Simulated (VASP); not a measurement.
# MgSi11N15 (a cell with a defect) in VASP: further runs, part 2 of 2

VASP 6.6.1.

## (3) Single point, PBE

INCAR reads:

```
SYSTEM = MgSi11N15
PREC = Accurate
ENCUT = 520
EDIFF = 1E-6
ISMEAR = -1
SIGMA = 0.01
LREAL = .False.
LASPH = .True.
NELM = 120
ALGO = Normal
ISIF = 2
LWAVE = .False.
LCHARG = .False.
GGA = PE
NELECT = 120.0
NBANDS = 80
GGA_COMPAT = .False.
```

KPOINTS reads:

```
Automatic mesh
0
Gamma
  1 1 1
  0 0 0
```

POSCAR reads:

```
MgSi11N15
1.0
    7.6633883346      0.0000000000      0.0000000000
   -3.8316941673      6.6366889768      0.0000000000
    0.0000000000      0.0000000000      5.8522779955
Si N Mg
11 15 1
Direct
    0.2209351189      0.8094487574      0.3639273494
    0.3962736149      0.2298907002      0.1281464336
    0.8071530228      0.5816266762      0.1282174407
    0.1764680817      0.3951547632      0.3722848734
    0.5839546303      0.7664010893      0.3659804641
    0.7654816845      0.1821722504      0.1276393605
    0.2208634166      0.8092139017      0.8894560543
    0.9358929935      0.7445223068      0.6274974583
    0.1774489189      0.3952648762      0.8803591375
    0.5841653701      0.7669388775      0.8865406919
    0.8093546815      0.0871306291      0.6267136407
    0.3280312631      0.6593560593      0.3805597232
    0.6554278002      0.3267332496      0.1315669768
    0.9574977901      0.6579511525      0.3663658113
    0.2983307776      0.9643435544      0.1269032702
    0.6706385625      0.7058823998      0.1263999124
    0.3406310973      0.3128289605      0.3657798402
    0.0253312700      0.3281028775      0.1258013013
    0.6848342467      0.0292545346      0.3712080645
    0.3282194636      0.6593371556      0.8671658805
    0.9569097024      0.6580470790      0.8892472282
    0.2126948173      0.9167719365      0.6271746660
    0.7231604837      0.7798115764      0.6266876287
    0.3443012274      0.3157492438      0.8898341516
    0.0288947682      0.3083409070      0.6268378905
    0.6840752902      0.0303919999      0.8821123176
    0.4178263286      0.2162798669      0.6273801712
```

Potentials or basis: VASP PAW PBE potentials, release 64 (Si, N, Mg).

Started as:

```
$ cat potpaw_PBE.64/Si/POTCAR potpaw_PBE.64/N/POTCAR potpaw_PBE.64/Mg/POTCAR > POTCAR
$ mpirun -np 1 vasp_gam > vasp.out
```

It took 61 s on 1 thread of Intel Xeon 6975P-C (Granite Rapids), shared host; peak memory 0.39 GiB.

Results (log left out):

```
Free energy   : -215.6561 eV
Largest force : 0.986 eV/Å
```

Forces in eV/Å, atoms in the order of the input:
```
Si  -0.298  0.116  0.222
Si  -0.078  0.119 -0.061
Si  -0.048 -0.026 -0.062
Si  -0.244 -0.148 -0.002
Si   0.273 -0.022  0.042
Si   0.171  0.065 -0.104
Si  -0.249  0.092 -0.136
Si   0.332 -0.278  0.015
Si  -0.226 -0.130  0.004
Si   0.237 -0.064  0.004
Si  -0.251 -0.044  0.034
N   -0.049  0.011  0.066
N   -0.060 -0.024 -0.064
N   -0.117  0.411  0.551
N    0.208 -0.471 -0.040
N   -0.471  0.035  0.008
N    0.165 -0.217  0.024
N    0.180  0.153  0.053
N    0.338  0.280  0.423
N   -0.052  0.071  0.120
N   -0.063  0.405 -0.615
N   -0.324 -0.930 -0.033
N   -0.305  0.715  0.003
N    0.155 -0.223 -0.040
N    0.635 -0.379 -0.036
N    0.348  0.238 -0.390
Mg  -0.206  0.248  0.014
```

Levels at points of the mesh, in eV from the Fermi level:
```
           k point  band 58  band 59  band 60  band 61  band 62  band 63
(0.00, 0.00, 0.00)    -0.47    -0.31    -0.24     2.76     3.72     3.82
```

Caveat: the k points lie up to 1.07 Å⁻¹ apart; the cell carries a net charge on a neutralising background, which shifts energy and pressure; the cell is charged against a uniform background, so pressure and absolute levels hang on convention.

## (4) Single point, PBE

INCAR reads:

```
ALGO     = Normal         # electronic algorithm
EDIFF    = 1E-6           # SCF threshold, eV
ENCUT    = 520            # plane-wave cutoff, eV
GGA      = PE             # functional
GGA_COMPAT= False        
ISIF     = 2              # what is computed and relaxed
ISMEAR   = 0              # smearing method
LASPH    = True           # aspherical terms in the spheres
LCHARG   = False          # write CHGCAR
LREAL    = False          # projectors in reciprocal space
LWAVE    = False          # write WAVECAR
NBANDS   = 80             # bands
NELECT   = 122.0        
NELM     = 120            # most SCF steps
PREC     = Accurate       # precision mode
SIGMA    = 0.01           # smearing width, eV
```

KPOINTS reads:

```
Automatic mesh
0
Gamma
  1 1 1
  0.25 0.25 0.25
```

POSCAR reads:

```
MgSi11N15
1.0
    7.6633883300      0.0000000000      0.0000000000
   -3.8316941700      6.6366889800      0.0000000000
    0.0000000000      0.0000000000      5.8522780000
Si N Mg
11 15 1
Direct
    0.2304281122      0.8237692148      0.3768621142
    0.3900316166      0.2282024459      0.1268930723
    0.8198350972      0.5881831612      0.1260361321
    0.1774779070      0.4060047012      0.3695700562
    0.5915668646      0.7658036545      0.3745645737
    0.7658479364      0.1759883869      0.1258905888
    0.2301015954      0.8235940650      0.8715479564
    0.8295467889      0.5852650434      0.6251841000
    0.1786180596      0.4068826814      0.8793019884
    0.5916356569      0.7664845140      0.8737506513
    0.7755539462      0.1842194121      0.6246949108
    0.3346257623      0.6669466322      0.3673144655
    0.6566920258      0.3278744621      0.1289344724
    0.9657680359      0.6608042120      0.3712090152
    0.2934552191      0.9651796132      0.1243968733
    0.6793381020      0.7108897576      0.1241418323
    0.3259494280      0.3060102660      0.3614763052
    0.0236067901      0.3371674289      0.1237126437
    0.7018655457      0.0319242181      0.3782504948
    0.3348304834      0.6675759241      0.8760334891
    0.9649889758      0.6605236876      0.8801658936
    0.2916541564      0.9507195340      0.6244915026
    0.6729556888      0.6957993249      0.6247225262
    0.3321386680      0.3120534653      0.8923831117
    0.0345395641      0.3368594599      0.6249493448
    0.7000188228      0.0333059385      0.8725361141
    0.4365690964      0.2467773240      0.6260195885
```

Started as:

```
$ cat potpaw_PBE.64/Si/POTCAR potpaw_PBE.64/N/POTCAR potpaw_PBE.64/Mg/POTCAR > POTCAR
$ mpirun -np 1 vasp_std > vasp.out
```

Wall time 5.2 min (1 thread of Intel Xeon 6975P-C (Granite Rapids), shared host); peak memory 0.46 GiB.

Results (log left out):

```
Free energy   : -204.9867 eV
Largest force : 0.288 eV/Å
```

Forces on the atoms (eV/Å):
```
Si   0.023 -0.059 -0.002
Si  -0.076  0.106 -0.073
Si  -0.060 -0.012 -0.055
Si  -0.015  0.026  0.022
Si   0.053 -0.014  0.055
Si   0.090  0.032 -0.062
Si  -0.005 -0.051  0.085
Si   0.085 -0.002  0.062
Si   0.062 -0.023 -0.030
Si   0.046  0.003  0.004
Si   0.092  0.036  0.085
N   -0.069  0.007  0.078
N    0.061  0.036 -0.036
N    0.008  0.016  0.175
N   -0.003 -0.099 -0.006
N    0.003 -0.018  0.055
N    0.074  0.035 -0.176
N   -0.109 -0.113  0.088
N   -0.060  0.104 -0.217
N   -0.083 -0.006  0.092
N    0.074  0.029 -0.277
N   -0.001  0.081 -0.046
N   -0.119  0.020 -0.061
N   -0.054 -0.047  0.078
N   -0.071 -0.039 -0.016
N    0.049 -0.045  0.146
Mg   0.006 -0.004  0.033
```

Levels at points of the mesh, in eV from the Fermi level:
```tsv
k point	band 58	band 59	band 60	band 61	band 62	band 63	band 64	band 65
(0.25, 0.25, 0.25)	-0.72	-0.60	-0.43	-0.08	2.57	4.17	4.56	4.98
```

Caveat: the k points lie up to 1.07 Å⁻¹ apart; the cell carries a net charge on a neutralising background, which shifts energy and pressure; the cell is charged against a uniform background, so pressure and absolute levels hang on convention.
